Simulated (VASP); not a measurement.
# Li3ScCl6 (Fm-3m) in VASP: notebook, part 2 of 2

VASP 6.6.1.

### Step 4. Single point, r2SCAN+D4

POSCAR

```
Li3ScCl6
1.0
    0.0000000000      4.9158399545      4.9158399545
    4.9158399545      0.0000000000      4.9158399545
    4.9158399545      4.9158399545      0.0000000000
Li Sc Cl
3 1 6
Direct
    0.7500000095      0.7500000095      0.7500000095
    0.2499999905      0.2499999905      0.2499999905
    0.5000000000      0.5000000000      0.5000000000
    0.0000000000      0.0000000000      0.0000000000
    0.7502023597      0.2497976223      0.2497976223
    0.2497976223      0.2497976223      0.7502023597
    0.2497976403      0.7502023777      0.7502023777
    0.2497976223      0.7502023597      0.2497976223
    0.7502023777      0.2497976403      0.7502023777
    0.7502023777      0.7502023777      0.2497976403
```

INCAR.step1

```
PREC     = Accurate       # precision mode
ENCUT    = 520            # plane-wave cutoff, eV
ISMEAR   = 0              # smearing method
SIGMA    = 0.01           # smearing width, eV
LREAL    = False          # projectors in reciprocal space
LASPH    = True           # aspherical terms in the spheres
NELM     = 100            # most SCF steps
NBANDS   = 42             # bands
GGA      = PE             # functional
ALGO     = Normal         # electronic algorithm
EDIFF    = 1E-4           # SCF threshold, eV
LWAVE    = True           # write WAVECAR
LCHARG   = False          # write CHGCAR
```

INCAR.step2

```
PREC     = Accurate       # precision mode
ENCUT    = 520            # plane-wave cutoff, eV
EDIFF    = 1E-6           # SCF threshold, eV
ISMEAR   = 0              # smearing method
SIGMA    = 0.01           # smearing width, eV
LREAL    = False          # projectors in reciprocal space
LASPH    = True           # aspherical terms in the spheres
NELM     = 100            # most SCF steps
ALGO     = Normal         # electronic algorithm
ISIF     = 2              # what is computed and relaxed
LWAVE    = False          # write WAVECAR
LCHARG   = True           # write CHGCAR
METAGGA  = R2SCAN         # meta-GGA
LMIXTAU  = True         
IVDW     = 13             # dispersion correction
VDW_S6   = 1.0          
VDW_S8   = 0.6018749    
VDW_A1   = 0.51559235   
VDW_A2   = 5.77342911   
LELF     = True           # ELF
LVHAR    = True         
NBANDS   = 42             # bands
ISTART   = 1
```

KPOINTS

```
Automatic mesh
0
Gamma
  4 4 4
```

Started as:

```sh
cat potpaw_PBE.64/Li_sv/POTCAR potpaw_PBE.64/Sc_sv/POTCAR potpaw_PBE.64/Cl/POTCAR > POTCAR
cp INCAR.step1 INCAR
mpirun -np 1 vasp_std > vasp.out
cp INCAR.step2 INCAR
mpirun -np 1 vasp_std > vasp.out
```

Run time: 4.5 min. Hardware: 1 thread of Intel Xeon 6975P-C (Granite Rapids), shared host; peak memory 0.46 GiB.

It converged, with:

```
Free energy                : -75.5515 eV
Largest force              : 0.046 eV/Å
Band gap on the k mesh     : 4.26 eV, direct
Dispersion energy per atom : -0.103 eV
```

Forces on the atoms (eV/Å):
```
Li   0.000  0.000  0.000
Li   0.000  0.000  0.000
Li   0.000  0.000  0.000
Sc   0.000  0.000  0.000
Cl   0.046  0.000  0.000
Cl   0.000  0.000  0.046
Cl  -0.046  0.000  0.000
Cl   0.000  0.046  0.000
Cl   0.000 -0.046  0.000
Cl   0.000  0.000 -0.046
```

Levels at points of the mesh, in eV from the valence-band top:
| k point | band 27 | band 28 | band 29 | band 30 | band 31 | band 32 | band 33 | band 34 | band 35 | band 36 |
| --- | --- | --- | --- | --- | --- | --- | --- | --- | --- | --- |
| (0.00, 0.00, 0.00) | -0.45 | -0.45 | 0.00 | 0.00 | 0.00 | 4.26 | 4.26 | 4.26 | 4.70 | 5.46 |
| (0.50, 0.00, 0.00) | -0.51 | -0.47 | -0.40 | -0.39 | -0.39 | 4.32 | 4.48 | 4.48 | 5.84 | 5.84 |
| (0.50, 0.50, 0.00) | -1.15 | -1.04 | -0.56 | -0.56 | -0.01 | 4.29 | 4.68 | 4.68 | 5.50 | 6.24 |

Caveat: the cutoff is under 1.25 times the usual one of these potentials, so pressure, stress and relaxed cells hold a basis-set (Pulay) error; the PAW data sets were made with another functional, which shifts forces and pressure a little. A k mesh can miss the band edges.

### Step 5. Single point, r2SCAN+D4

This run uses another cell than the first one, of 24.41 Å³/atom, 1.027 times its volume.

POSCAR

```
Li3ScCl6
1.0
    0.0000000000      4.9604790000      4.9604790000
    4.9604790000      0.0000000000      4.9604790000
    4.9604790000      4.9604790000      0.0000000000
Li Sc Cl
3 1 6
Direct
    0.7500000000      0.7500000000      0.7500000000
    0.2500000000      0.2500000000      0.2500000000
    0.5000000000      0.5000000000      0.5000000000
    0.0000000000      0.0000000000      0.0000000000
    0.7509180000      0.2490820000      0.2490820000
    0.2490820000      0.2490820000      0.7509180000
    0.2490820000      0.7509180000      0.7509180000
    0.2490820000      0.7509180000      0.2490820000
    0.7509180000      0.2490820000      0.7509180000
    0.7509180000      0.7509180000      0.2490820000
```

INCAR.step1

```
SYSTEM = Li3ScCl6
PREC = Accurate ; ENCUT = 520
ISMEAR = 0 ; SIGMA = 0.01
LREAL = .False. ; LASPH = .True.
NELM = 100 ; NBANDS = 42
GGA = PE ; ALGO = Normal
EDIFF = 1E-4 ; LWAVE = .True.
LCHARG = .False.
```

INCAR.step2

```
SYSTEM = Li3ScCl6
PREC = Accurate ; ENCUT = 520
EDIFF = 1E-6 ; ISMEAR = 0
SIGMA = 0.01 ; LREAL = .False.
LASPH = .True. ; NELM = 100
ALGO = Normal ; ISIF = 2
LWAVE = .False. ; LCHARG = .False.
METAGGA = R2SCAN ; LMIXTAU = .True.
IVDW = 13 ; VDW_S6 = 1.0
VDW_S8 = 0.6018749 ; VDW_A1 = 0.51559235
VDW_A2 = 5.77342911 ; NBANDS = 42
ISTART = 1
```

KPOINTS

```
Automatic mesh
0
Gamma
  4 4 4
  0 0 0
```

Started as:

```sh
cat potpaw_PBE.64/Li_sv/POTCAR potpaw_PBE.64/Sc_sv/POTCAR potpaw_PBE.64/Cl/POTCAR > POTCAR
cp INCAR.step1 INCAR
mpirun -np 1 vasp_std > vasp.out
cp INCAR.step2 INCAR
mpirun -np 1 vasp_std > vasp.out
```

It took 4 min on 1 thread of Intel Xeon 6975P-C (Granite Rapids), shared host; peak memory 0.47 GiB.

It converged, with:

| Property | Result |
| --- | --- |
| Free energy | -75.5257 eV |
| Largest force | 0.006 eV/Å |
| Band gap on the k mesh | 4.23 eV, direct |
| Dispersion energy per atom | -0.101 eV |

Forces on the atoms (eV/Å):
```
Li   0.000  0.000  0.000
Li   0.000  0.000  0.000
Li   0.000  0.000  0.000
Sc   0.000  0.000  0.000
Cl  -0.006  0.000  0.000
Cl   0.000  0.000 -0.006
Cl   0.006  0.000  0.000
Cl   0.000 -0.006  0.000
Cl   0.000  0.006  0.000
Cl   0.000  0.000  0.006
```

Levels at points of the mesh, in eV from the valence-band top:
| k point | band 27 | band 28 | band 29 | band 30 | band 31 | band 32 | band 33 | band 34 | band 35 | band 36 |
| --- | --- | --- | --- | --- | --- | --- | --- | --- | --- | --- |
| (0.00, 0.00, 0.00) | -0.44 | -0.44 | 0.00 | 0.00 | 0.00 | 4.23 | 4.23 | 4.23 | 4.69 | 5.49 |
| (0.50, 0.00, 0.00) | -0.49 | -0.46 | -0.39 | -0.39 | -0.38 | 4.29 | 4.44 | 4.44 | 5.76 | 5.76 |
| (0.50, 0.50, 0.00) | -1.08 | -0.99 | -0.54 | -0.54 | -0.01 | 4.26 | 4.62 | 4.62 | 5.42 | 6.14 |

Caveat: the cutoff is under 1.25 times the usual one of these potentials, so pressure, stress and relaxed cells hold a basis-set (Pulay) error; the PAW data sets were made with another functional, which shifts forces and pressure a little.
